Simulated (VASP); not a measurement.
# FeSb2 (Pnnm) in VASP: elastic constants with LDA

Aim: the elastic constants of FeSb2 with LDA.

Program: VASP 6.6.1. These are calculated values, not measurements. Logs are shortened: lines on timing, memory, paths and dates and some standing lists are left out, and cuts for length are marked.

## (1) The cell of the first run

It takes space group Pnnm (No. 58, orthorhombic). The conventional cell has a = 5.738 Å, b = 6.411 Å, c = 3.064 Å, α = 90.00°, β = 90.00°, γ = 90.00°. Within 3.3 Å of Fe (site symmetry 2/m) lie 6 Sb at 2.51 to 2.52 Å and 2 Fe at 3.06 Å. Within 3.3 Å of Sb (site symmetry m) lie 3 Fe at 2.51 to 2.52 Å and 3 Sb at 2.92 to 3.06 Å.

## (2) Elastic constants, LDA

The input, INCAR:

```
ALGO     = Normal         # electronic algorithm
EDIFF    = 1E-8           # SCF threshold, eV
ENCUT    = 600            # plane-wave cutoff, eV
IBRION   = 6              # ionic algorithm
ISIF     = 3              # what is computed and relaxed
ISMEAR   = 0              # smearing method
KPAR     = 4            
LASPH    = True           # aspherical terms in the spheres
LCHARG   = False          # write CHGCAR
LREAL    = False          # projectors in reciprocal space
LWAVE    = False          # write WAVECAR
NELM     = 80             # most SCF steps
NFREE    = 2            
NSW      = 1              # ionic steps
POTIM    = 0.015          # step
PREC     = Accurate       # precision mode
SIGMA    = 0.1            # smearing width, eV
```

The input, KPOINTS:

```
k-points
0
Gamma
  4 4 8
```

The input, POSCAR:

```
FeSb2
1.0
    5.7377753947      0.0000000000      0.0000000000
    0.0000000000      6.4112955287      0.0000000000
    0.0000000000      0.0000000000      3.0643399087
Fe Sb
2 4
Direct
    0.0000000000      0.0000000000      0.0000000000
    0.5000000000      0.5000000000      0.5000000000
    0.1928163214      0.6486465338      0.0000000000
    0.8071836786      0.3513534662      0.0000000000
    0.6928163214      0.8513534662      0.5000000000
    0.3071836786      0.1486465338      0.5000000000
```

Potentials or basis: VASP PAW LDA potentials, release 64 (Fe, Sb).

Command:

```
$ cat potpaw_LDA.64/Fe/POTCAR potpaw_LDA.64/Sb/POTCAR > POTCAR
$ mpirun -np 4 vasp_std > vasp.out
```

OUTCAR:

```text
EDIFF = 1E-8
   ENCUT = 600
   IBRION = 6
   ISIF = 3
   ISMEAR = 0
   LASPH = True
   LREAL = False
   NELM = 80
   NFREE = 2
   NSW = 1
   POTIM = 0.015
   PREC = Accurate

 ion  position               nearest neighbor table
   1  0.000  0.000  0.000-   3 2.51   4 2.51   5 2.52   6 2.52   5 2.52   6 2.52
   2  0.500  0.500  0.500-   5 2.51   6 2.51   3 2.52   4 2.52   3 2.52   4 2.52
   3  0.193  0.649  0.000-   1 2.51   2 2.52   2 2.52   4 2.92   5 3.50   5 3.50   5 3.50   5 3.50
                             6 3.61   6 3.61   6 3.61   6 3.61
   4  0.807  0.351  0.000-   1 2.51   2 2.52   2 2.52   3 2.92   6 3.50   6 3.50   6 3.50   6 3.50
                             5 3.61   5 3.61   5 3.61   5 3.61
   5  0.693  0.851  0.500-   2 2.51   1 2.52   1 2.52   6 2.92   3 3.50   3 3.50   3 3.50   3 3.50
                             4 3.61   4 3.61   4 3.61   4 3.61
   6  0.307  0.149  0.500-   2 2.51   1 2.52   1 2.52   5 2.92   4 3.50   4 3.50   4 3.50   4 3.50
                             3 3.61   3 3.61   3 3.61   3 3.61

  LATTYP: Found a simple orthorhombic cell.
 ALAT       =     3.0643399087
 B/A-ratio  =     1.8724343792
 C/A-ratio  =     2.0922272723

  Lattice vectors:

 A1 = (   0.0000000000,   0.0000000000,   3.0643399087)
 A2 = (   5.7377753947,   0.0000000000,   0.0000000000)
 A3 = (   0.0000000000,   6.4112955287,   0.0000000000)

Analysis of symmetry for initial positions (statically):
=====================================================================
 Subroutine PRICEL returns:
 Original cell was already a primitive cell.

 Routine SETGRP: Setting up the symmetry group for a
 simple orthorhombic supercell.

 Subroutine GETGRP returns: Found  8 space group operations
 (whereof  4 operations were pure point group operations)
 out of a pool of  8 trial point group operations.

The static configuration has the point symmetry C_2h.
 The point group associated with its full space group is D_2h.

Analysis of symmetry for dynamics (positions and initial velocities):
[... 996 lines left out ...]
  -------------------------------------------------------------------------------------
  Total        0.1725188     -0.9218669      1.7682252     -0.0010977      0.0237076     -0.0506794
  in kB        2.4520014    -13.1024506     25.1317006     -0.0156011      0.3369552     -0.7203041
  external PRESSURE =       4.8270838 kB  Pullay stress =       0.0000000 kB
[... 21 lines left out ...]
  FREE ENERGIE OF THE ION-ELECTRON SYSTEM (eV)
  ---------------------------------------------------
  free  energy   TOTEN  =       -38.6752028989 eV

  energy  without entropy=      -38.6695817448  energy(sigma->0) =      -38.67239232

 INTERNAL STRAIN TENSORS FROM STRAINED CELLS
 ============================================

 INTERNAL STRAIN TENSOR FOR ION    1 for displacements in x,y,z  (eV/Angst):
          X           Y           Z          XY          YZ          ZX
  --------------------------------------------------------------------------------
  x    -0.00000    -0.00000     0.00000     0.00000     0.00000     0.00000
  y    -0.00000    -0.00000     0.00000     0.00000     0.00000    -0.00000
  z     0.00000    -0.00000     0.00000     0.00000     0.00000     0.00000

 INTERNAL STRAIN TENSORS FROM DISPLACED ATOMS
 ============================================

 INTERNAL STRAIN TENSOR FOR ION    1 for displacements in x,y,z  (eV/Angst):
          X           Y           Z          XY          YZ          ZX
  --------------------------------------------------------------------------------
  x     0.00000     0.00000     0.00000     0.00000     0.00000     0.00000
  y     0.00000     0.00000     0.00000     0.00000     0.00000     0.00000
  z     0.00000     0.00000     0.00000     0.00000     0.00000     0.00000

 INTERNAL STRAIN TENSOR FOR ION    6 for displacements in x,y,z  (eV/Angst):
          X           Y           Z          XY          YZ          ZX
  --------------------------------------------------------------------------------
  x    -3.39104     2.76652    -5.27835    -2.94259     0.00000     0.00000
  y    -2.47854     2.30946    -1.46374     2.36033     0.00000     0.00000
  z     0.00000     0.00000     0.00000     0.00000    -1.58029    -3.37925

 Eigenvectors and eigenvalues of the dynamical matrix
 ----------------------------------------------------

   1 f  =    8.968880 THz    56.353138 2PiTHz  299.169649 cm-1    37.092292 meV
             X         Y         Z           dx          dy          dz
      0.000000  0.000000  0.000000    -0.501124   -0.402568    0.000000
      2.868888  3.205648  1.532170     0.501124   -0.402568    0.000000
      1.106337  4.158665  0.000000    -0.157563    0.136311   -0.000000
      4.631439  2.252631  0.000000    -0.157563    0.136311    0.000000
      3.975224  5.458279  1.532170     0.157563    0.136311   -0.000000
      1.762551  0.953017  1.532170     0.157563    0.136311   -0.000000
[... 145 lines left out ...]
  18 f/i=    0.000677 THz     0.004256 2PiTHz    0.022596 cm-1     0.002802 meV
             X         Y         Z           dx          dy          dz
      0.000000  0.000000  0.000000     0.000000   -0.000000   -0.305489
      2.868888  3.205648  1.532170     0.000000   -0.000000   -0.305489
      1.106337  4.158665  0.000000     0.000000   -0.000000   -0.450930
      4.631439  2.252631  0.000000     0.000000   -0.000000   -0.450930
      3.975224  5.458279  1.532170     0.000000   -0.000000   -0.450930
      1.762551  0.953017  1.532170     0.000000   -0.000000   -0.450930

--------------------------------------------------------------------------------------------------------

 ELASTIC MODULI CONTR FROM IONIC RELAXATION (kBar)
 Direction    XX          YY          ZZ          XY          YZ          ZX
 --------------------------------------------------------------------------------
 XX         -78.8985     67.5779    -96.0667     -0.0000      0.0000      0.0000
 YY          67.5779    -58.1619     79.9475      0.0000     -0.0000     -0.0000
 ZZ         -96.0667     79.9475   -136.4264     -0.0000      0.0000      0.0000
 XY          -0.0000      0.0000     -0.0000    -50.8245     -0.0000      0.0000
 YZ           0.0000     -0.0000      0.0000     -0.0000    -28.2296      0.0000
 ZX           0.0000     -0.0000      0.0000      0.0000      0.0000   -142.7674
 --------------------------------------------------------------------------------

 TOTAL ELASTIC MODULI (kBar)
 Direction    XX          YY          ZZ          XY          YZ          ZX
 --------------------------------------------------------------------------------
 XX        2568.3465    748.1827    828.1321     -0.0000      0.0000      0.0000
 YY         748.1827   2923.8163    345.3672      0.0000     -0.0000     -0.0000
 ZZ         828.1321    345.3672   2321.1482     -0.0000      0.0000      0.0000
 XY          -0.0000      0.0000     -0.0000   1299.2276     -0.0000      0.0000
 YZ           0.0000     -0.0000      0.0000     -0.0000    523.2003      0.0000
 ZX           0.0000     -0.0000      0.0000      0.0000      0.0000    984.0617
 --------------------------------------------------------------------------------
```

OSZICAR:

```text
N       E                     dE             d eps       ncg     rms          rms(c)
DAV:   1     0.269564341819E+03    0.26956E+03   -0.15139E+04  1980   0.171E+03
DAV:   2    -0.139805593666E+02   -0.28354E+03   -0.27772E+03  1980   0.366E+02
DAV:   3    -0.396888974357E+02   -0.25708E+02   -0.24664E+02  2850   0.117E+02
[... 322 lines left out ...]
DAV:   5    -0.386752036259E+02    0.68773E-05   -0.47429E-05  4654   0.105E-01    0.111E-02
DAV:   6    -0.386752031395E+02    0.48642E-06   -0.89569E-06  4860   0.501E-02    0.515E-03
DAV:   7    -0.386752029144E+02    0.22513E-06   -0.99066E-07  4942   0.157E-02    0.975E-04
DAV:   8    -0.386752029003E+02    0.14104E-07   -0.12143E-07  4312   0.294E-03    0.405E-04
DAV:   9    -0.386752028989E+02    0.13476E-08   -0.72565E-09  1916   0.131E-03
  25 F= -.38675203E+02 E0= -.38672392E+02  d E =-.562115E-02
```

Wall time 8.9 min (4 MPI ranks of Intel Xeon Platinum 8488C (Sapphire Rapids), shared host); peak memory 0.44 GiB.

What came out:

```yaml
Voigt_bulk_modulus: 130 GPa
Highest_phonon_frequency_at_Γ_LO-TO_splitting_left_out: 299 cm⁻¹
```

Phonon frequencies in cm⁻¹ (negative: imaginary):
```
              q point                                                       frequencies
(0.000, 0.000, 0.000)  0 0 0 91 101 106 119 132 156 169 188 206 207 221 239 256 274 299
```

Elastic tensor in Voigt notation (GPa, in the Cartesian axes of the cell as first typed):
```
257  74  84   0   0   0
 74 291  35   0   0   0
 84  35 235   0   0   0
  0   0   0  52   0   0
  0   0   0   0  98   0
  0   0   0   0   0 130
```

Clamped-ion elastic tensor (GPa):
```
265  68  94   0   0   0
 68 297  27   0   0   0
 94  27 248   0   0   0
  0   0   0  55   0   0
  0   0   0   0 113   0
  0   0   0   0   0 135
```

On the elastic constants: the pressures along x, y and z are 0.24, −1.3 and 2.5 GPa, from the first "in kB" line of OUTCAR. That line isn't among those quoted here. With IBRION = 6, VASP's tables follow a convention in which the nine constants of the upper-left block (C11, C12, …, C33) lack the cell's pressure, while stability, moduli and sound speeds follow from the slopes of stress against strain, which include it. So each of those nine had the mean of the pressures along its two axes added, and the others, such as C44, are unchanged. For a stress that isn't hydrostatic this is approximate, and the constants may still be off by about 3.8 GPa. The table in the OUTCAR excerpt is as VASP printed it.

Caveat: spin-orbit coupling is left out, which moves the levels of the heavy elements. Spin polarisation is off, so any magnetic state and its effect on volume and gap are missing.
